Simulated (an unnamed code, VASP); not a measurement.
## AlCo: VASP beside the unnamed code

Wanted: the spread between two codes on one cell, functional and k mesh. The cell is taken from a series of runs on this material, whose earlier steps may have relaxed, scaled, displaced or heated it; both programs get it as it stands.

Program: the unnamed code. Level of theory: plane waves, with VASP 6.6.1 beside it; PBEsol. Results are calculated unless marked as measured.

### Step 1. Starting point

Symmetry: Pm-3m, No. 221, cubic system. Conventional cell: a = 2.710 Å, b = 2.710 Å, c = 2.710 Å, α = 90.00°, β = 90.00°, γ = 90.00°. Nearest to Al lie 8 Co at 2.35 Å. Nearest to Co lie 8 Al at 2.35 Å. Farther neighbours are not listed.

### Step 2. The unnamed code: elastic constants, PBEsol, pair 1

The unnamed code runs on its default PAW (the set named soft_2) files.

Elastic constants are differences of stresses under small strains, so they test the stress and the mesh.

Contents of input.yaml:

```yaml
crystal:
  lattice:
    - [2.7099851759, 0.0, 0.0]
    - [0.0, 2.7099851759, 0.0]
    - [0.0, 0.0, 2.7099851759]
  atoms:
    - { symbol: Al, position: [0.0, 0.0, 0.0] }
    - { symbol: Co, position: [0.5, 0.5, 0.5] }
kpoints:
  mp_grid: { grid: [1, 1, 1] }
hamiltonian:
  xc: pbesol
scf:
  occupations: { method: gaussian, width: 0.1 }
output:
  forces: true
  stress: true
  eigenvalues: true
elastic:
  mode: relaxed_ion
  stencil: two_point
```

Run with:

```bash
$ dft run input.yaml --threads 4 --pin off --max-ram 8192MiB --backend cpu --events-out ev --progress --plain --runs-dir out
```

Numbers of over 12 decimals in the logs are rounded to 6 here.

Output:

```text
Engine: dft, aarch64-unknown-linux-gnu
Pseudopotentials: kind: paw
Pseudopotential: Al, paw, valence charge 3, recommended cutoff 420 eV (normal), Al.paw
Pseudopotential: Co, paw, valence charge 17, recommended cutoff 420 eV (normal), Co.paw
Functional definition: PBEsol
  exchange = pbesol_x
  correlation = pbesol_c
Crystal: 2 atoms, lattice volume = 19.902 Å³
Basis set: ecut = 420 eV, 389 PW (Γ), exchange–correlation on 40×40×40 points (8 copies of the dense FFT grid, shifted against one another)
Bands: 14, of which v1, the nominal top of the filled ones, is band 10 counted from 1 (9 counted from 0)
Symmetry: 48 space group operations
Space group: Pm-3m (ITA 221), of the structure as read, at distance tolerance 2.7e-5 Å
k-points: 1
Non-local potential: Al, projectors of the file, l = 0: 2, l = 1: 2, l = 2: 1
Non-local potential: Co, projectors of the file, l = 0: 3, l = 1: 2, l = 2: 3, l = 3: 1
PAW form: soft (Blöchl's): semilocal exchange-correlation on the pseudo side does not see the compensation charge
PAW frozen core: Al, regenerated for the run's functional, and the local potential with it (the file was generated under x = pbe(κ = 0.804, μ = 0.219515), c = pbe(β = 0.066725))
PAW frozen core: Co, regenerated for the run's functional, and the local potential with it (the file was generated under x = pbe(κ = 0.804, μ = 0.219515), c = pbe(β = 0.066725))
PAW one-centre angular grid: Al, 110 points (default); XC on 64 Gauss nodes
PAW one-centre angular grid: Co, 590 points (default); XC on 64 Gauss nodes
Initial density: superposition of atomic densities (neutral atoms: chi_scale 0, normalization atom), corrected by the library's trained network
Initial wavefunctions: pseudopotential atomic-orbital guess
Functional: x = pbesol(κ = 0.804, μ = 0.123457), c = pbesol(β = 0.046)
SCF iter   1: F=—  HF=-5621.611149 eV  |F-HF|=—  |Δ(HF+E_count)|=         —  Δρ=3.39e-1  dr2=1.71e1  ethr=1.77e-3  ⟨swp⟩=4.0  Hψ=69  notcnv=0
preconditioner: auto → none  [insulator: Δε(μ)=7.539 eV  Ē_g=11.039 eV  σ=0.100 eV  W_gap=1.00  n_scr=6 (ndim 8)  ℏωp=28.8 eV  f_vac=0.000  D(μ)=0.00/eV (n_scr^D=0)  ε∞_Penn≈7.8]
SCF iter   2: F=—  HF=-5627.472559 eV  |F-HF|=—  |Δ(HF+E_count)|=    5.86e0  Δρ=1.49e0  dr2=3.25e2  ethr=1.77e-3  ⟨swp⟩=4.0  Hψ=47  notcnv=0  recentre
SCF iter   3: F=—  HF=-5619.560392 eV  |F-HF|=—  |Δ(HF+E_count)|=    7.91e0  Δρ=2.03e-1  dr2=6.84e0  ethr=1.77e-3  ⟨swp⟩=3.0  Hψ=43  notcnv=0
SCF iter   4: F=—  HF=-5618.727164 eV  |F-HF|=—  |Δ(HF+E_count)|=   8.33e-1  Δρ=1.32e-1  dr2=2.93e0  ethr=1.77e-3  ⟨swp⟩=2.0  Hψ=26  notcnv=0
SCF iter   5: F=—  HF=-5618.306491 eV  |F-HF|=—  |Δ(HF+E_count)|=   4.21e-1  Δρ=7.83e-2  dr2=1.02e0  ethr=1.77e-3  ⟨swp⟩=2.0  Hψ=24  notcnv=0
SCF iter   6: F=—  HF=-5618.185301 eV  |F-HF|=—  |Δ(HF+E_count)|=   1.21e-1  Δρ=5.27e-2  dr2=4.57e-1  ethr=1.77e-3  ⟨swp⟩=2.0  Hψ=26  notcnv=0
SCF iter   7: F=—  HF=-5618.114157 eV  |F-HF|=—  |Δ(HF+E_count)|=   7.11e-2  Δρ=2.62e-2  dr2=1.11e-1  ethr=1.77e-3  ⟨swp⟩=2.0  Hψ=22  notcnv=0
SCF iter   8: F=—  HF=-5618.093822 eV  |F-HF|=—  |Δ(HF+E_count)|=   2.03e-2  Δρ=8.04e-3  dr2=1.05e-2  ethr=5.55e-4  ⟨swp⟩=2.0  Hψ=22  notcnv=0
SCF iter   9: F=—  HF=-5618.091667 eV  |F-HF|=—  |Δ(HF+E_count)|=   2.16e-3  Δρ=1.32e-3  dr2=2.92e-4  ethr=5.24e-5  ⟨swp⟩=1.0  Hψ=22  notcnv=0
SCF iter  10: F=—  HF=-5618.091616 eV  |F-HF|=—  |Δ(HF+E_count)|=   5.10e-5  Δρ=1.59e-5  dr2=1.19e-8  ethr=1.46e-6  ⟨swp⟩=2.0  Hψ=20  notcnv=0
[...]
SCF 1 converged in 16 iterations: F = -5618.091790 eV  dr2 = 1.44e-15
  greatest PAW one-centre occupation: 1.007 electrons in one spin orbital (limit 2), on the Co atom at site 1 (counted from 0), in its partial waves of l = 1
Crystal: 2 atoms, lattice volume = 19.862 Å³
Symmetry: 16 space group operations
Initial density: handed on by an earlier stage of this run
Initial wavefunctions: those handed on with the density
[...]
preconditioner: auto → none  [insulator: Δε(μ)=3.413 eV  Ē_g=8.395 eV  σ=0.100 eV  W_gap=1.00  n_scr=6 (ndim 8)  ℏωp=28.9 eV  f_vac=0.000  D(μ)=0.00/eV (n_scr^D=0)  ε∞_Penn≈12.8]
[...]
SCF 2 converged in 9 iterations: F = -5618.091663 eV  dr2 = 3.30e-15
Crystal: 2 atoms, lattice volume = 19.942 Å³
[...]
preconditioner: auto → none  [insulator: Δε(μ)=3.344 eV  Ē_g=8.353 eV  σ=0.100 eV  W_gap=1.00  n_scr=6 (ndim 8)  ℏωp=28.8 eV  f_vac=0.000  D(μ)=0.00/eV (n_scr^D=0)  ε∞_Penn≈12.9]
[...]
SCF 3 converged in 7 iterations: F = -5618.091605 eV  dr2 = 5.12e-15
Symmetry: 8 space group operations
[...]
preconditioner: auto → none  [insulator: Δε(μ)=3.412 eV  Ē_g=8.373 eV  σ=0.100 eV  W_gap=1.00  n_scr=6 (ndim 8)  ℏωp=28.8 eV  f_vac=0.000  D(μ)=0.00/eV (n_scr^D=0)  ε∞_Penn≈12.9]
[...]
SCF iter   5: F=—  HF=-5618.091840 eV  |F-HF|=—  |Δ(HF+E_count)|=   2.29e-8  Δρ=3.68e-7  dr2=8.92e-12  ethr=8.53e-11  ⟨swp⟩=2.0  Hψ=24  notcnv=0
SCF iter   6: F=—  HF=-5618.091840 eV  |F-HF|=—  |Δ(HF+E_count)|=  3.00e-11  Δρ=7.86e-8  dr2=5.16e-13  ethr=4.46e-14 (applied; sched 1.00e-12)  ⟨swp⟩=2.0  Hψ=20  notcnv=0
SCF iter   7: F=-5618.091840 eV  HF=-5618.091840 eV  |F-HF|=9.09e-13  |Δ(HF+E_count)|=    0.00e0  Δρ=6.85e-9  dr2=2.97e-15  ethr=1.00e-12  ⟨swp⟩=4.0  Hψ=42  notcnv=0
SCF 4 converged in 7 iterations: F = -5618.091840 eV  dr2 = 2.97e-15
iter 1 solved again at ethr=3.42e-9 eV; its pass at ethr=3.10e-3 eV (dr2=6.83e-7 eV) is discarded
SCF iter   1: F=—  HF=-5618.091794 eV  |F-HF|=—  |Δ(HF+E_count)|=         —  Δρ=1.90e-4  dr2=1.49e-7  ethr=3.42e-9  ⟨swp⟩=2.0  Hψ=76  notcnv=0
preconditioner: auto → none  [insulator: Δε(μ)=3.411 eV  Ē_g=8.373 eV  σ=0.100 eV  W_gap=1.00  n_scr=6 (ndim 8)  ℏωp=28.8 eV  f_vac=0.000  D(μ)=0.00/eV (n_scr^D=0)  ε∞_Penn≈12.9]
SCF iter   2: F=—  HF=-5618.091840 eV  |F-HF|=—  |Δ(HF+E_count)|=   4.59e-5  Δρ=9.52e-5  dr2=3.87e-8  ethr=7.47e-10  ⟨swp⟩=2.0  Hψ=17  notcnv=0
SCF iter   3: F=—  HF=-5618.091840 eV  |F-HF|=—  |Δ(HF+E_count)|=   2.49e-7  Δρ=2.20e-5  dr2=5.82e-8  ethr=1.93e-10  ⟨swp⟩=2.0  Hψ=19  notcnv=0
SCF iter   4: F=—  HF=-5618.091840 eV  |F-HF|=—  |Δ(HF+E_count)|=   1.10e-8  Δρ=5.44e-7  dr2=2.31e-11  ethr=1.93e-10  ⟨swp⟩=2.0  Hψ=19  notcnv=0
SCF iter   5: F=—  HF=-5618.091840 eV  |F-HF|=—  |Δ(HF+E_count)|=  2.46e-11  Δρ=2.02e-7  dr2=2.50e-12  ethr=1.15e-13 (applied; sched 1.00e-12)  ⟨swp⟩=2.0  Hψ=24  notcnv=0
SCF iter   6: F=-5618.091840 eV  HF=-5618.091840 eV  |F-HF|=9.09e-13  |Δ(HF+E_count)|=    0.00e0  Δρ=3.24e-8  dr2=7.98e-14  ethr=1.00e-12  ⟨swp⟩=3.0  Hψ=52  notcnv=0
SCF 5 converged in 6 iterations: F = -5618.091840 eV  dr2 = 7.98e-14
SCF converged after 16 iterations
Free energy (F): -5618.091790 eV
Harris-Foulkes:  -5618.091790 eV  (|F-HF|=1.82e-12)
Internal energy: -5618.091790 eV  (E = F + TS)
E sigma→0 (E₀):  -5618.091790 eV
Fermi energy:    21.883681 eV
--- Per-component energies (eV) ---
  E_band       = -167.537230
  E_kinetic    = 506.021475
  E_local      = -3590.220590  (includes V_loc(G=0)·N_el)
  E_nonlocal   = 492.916039
  E_hartree    = 1602.554989
  E_xc         = -202.287314
  E_vxc        = -240.345114  (∫ρ·V_xc dr)
  E_paw        = -1963.623699  (= ΣΔE_a)
  E_vpaw       = -541.019064  (= ΣTr[D̂ρ^β])
  E_aug_tail   = 0.000045  (compensation charges beyond the density's cutoff)
  E_ewald      = -2463.660293
  E_core_change = 0.207558  (= ΣΔE_core)
  E_smearing   = -0.000000  (= −TS)
  E_closure    = -0.000000  (closes the sum)
  Σ components = -5618.091790   (vs F -5618.091790, Δ=0.00e0)
--- Forces (eV/Å), atoms counted from 1 ---
  atom   1  Al     0.00000000     0.00000000    -0.00000000
  atom   2  Co     0.00000000     0.00000000    -0.00000000
  max |Σ_I F_I| component: 7.32e-28 eV/Å
--- Stress (GPa, compression-positive) ---
        0.000051       0.000000       0.000000
        0.000000       0.000051       0.000000
        0.000000       0.000000       0.000051
  P = ⅓ Tr σ = 0.0001 GPa (0.001 kbar)
--- Band table (eV) ---
  k-point 0: bands = [... 6 lower, 15.8971, 20.1724, 20.1724, 20.1724, 23.5949, 23.5949, 23.5949, 27.4233]
--- Elastic constants: 2 strain directions × 2 members + reference (group order 48) ---
  dense FFT box of the reference and of every strained cell: 20×20×20
  strains applied: 11, 23; error gains: componentwise 1.00 (the most a stress slope's error grows in a printed constant), spectral 1.73 (1 for all six strains in a standard setting)
  C = ∂σ_k/∂η_j (tension-positive GPa; Voigt order 11 22 33 23 13 12):
       625.476     39.485     39.485     -0.000     -0.000     -0.000
        39.485    625.476     39.485     -0.000     -0.000     -0.000
        39.485     39.485    625.476     -0.000     -0.000     -0.000
         0.000      0.000      0.000   -202.883     -0.000     -0.000
        -0.000     -0.000      0.000     -0.000   -202.883     -0.000
         0.000      0.000      0.000     -0.000     -0.000   -202.883
  reference stress σ⁰ (GPa):     -0.000     -0.000     -0.000     -0.000     -0.000     -0.000
  C* (energy form; C + prestress term) asymmetry max|C*_kj − C*_jk| = 1.421e-14 GPa — a small one proves nothing (zero by symmetry where the batch's group is 432, −43m or m−3m); a large one is finite-difference/SCF noise where every solve meets its electron count
  moduli (Voigt/Reuss/Hill, GPa): K = 234.82/234.82/234.82   G = -4.53/-628.07/-316.30   E = -1722.18   ν = 1.722
  mechanically stable: NO (min eigenvalue of sym C = -202.88 GPa)
  strain η (Voigt 11):  stress-route row diagonal C_11 = 625.48 GPa, energy-path curvature d²(F+E_count+ΔE)/dδ²/Ω₀ = 626.46 GPa
         δ    σ_11 (GPa)             F (eV)   n_scf  n_hpsi   n_pw
    -2.000e-3      -1.2597       -5618.0916634       9     288    389   relax 0 steps, max|allowed force component| 6.56e-28 eV/Å
     2.000e-3       1.2422       -5618.0916053       7     225    389   relax 0 steps, max|allowed force component| 1.28e-30 eV/Å
  strain η (Voigt 23):  stress-route row diagonal C_44 = -202.88 GPa, energy-path curvature d²(F+E_count+ΔE)/dδ²/Ω₀ = -203.54 GPa
         δ    σ_23 (GPa)             F (eV)   n_scf  n_hpsi   n_pw
    -2.000e-3       0.4058       -5618.0918403       7     239    389   relax 0 steps, max|allowed force component| 2.03e-28 eV/Å
     2.000e-3      -0.4058       -5618.0918403       6     221    389   relax 0 steps, max|allowed force component| 1.14e-28 eV/Å
```

It took 0.98 s on 4 threads of Arm Neoverse V1, shared host; peak memory 0.26 GiB.

(Continued in part 2 of 3.)

[Lines on the potential files, build, host, timing and source positions are cut from VASP's logs without a mark.]

[Logs are printed without paths, hosts, clocks, repeated set-up lines and the standing remarks that a program may print on its own settings, such as how far it seeks lower states.]

[Hosts, paths, dates, database ids (printed as entryN), source tags and the programs' standing remarks are cut or masked in the printed files.]

[VASP runs that did not converge can be left out without a line of their own.]
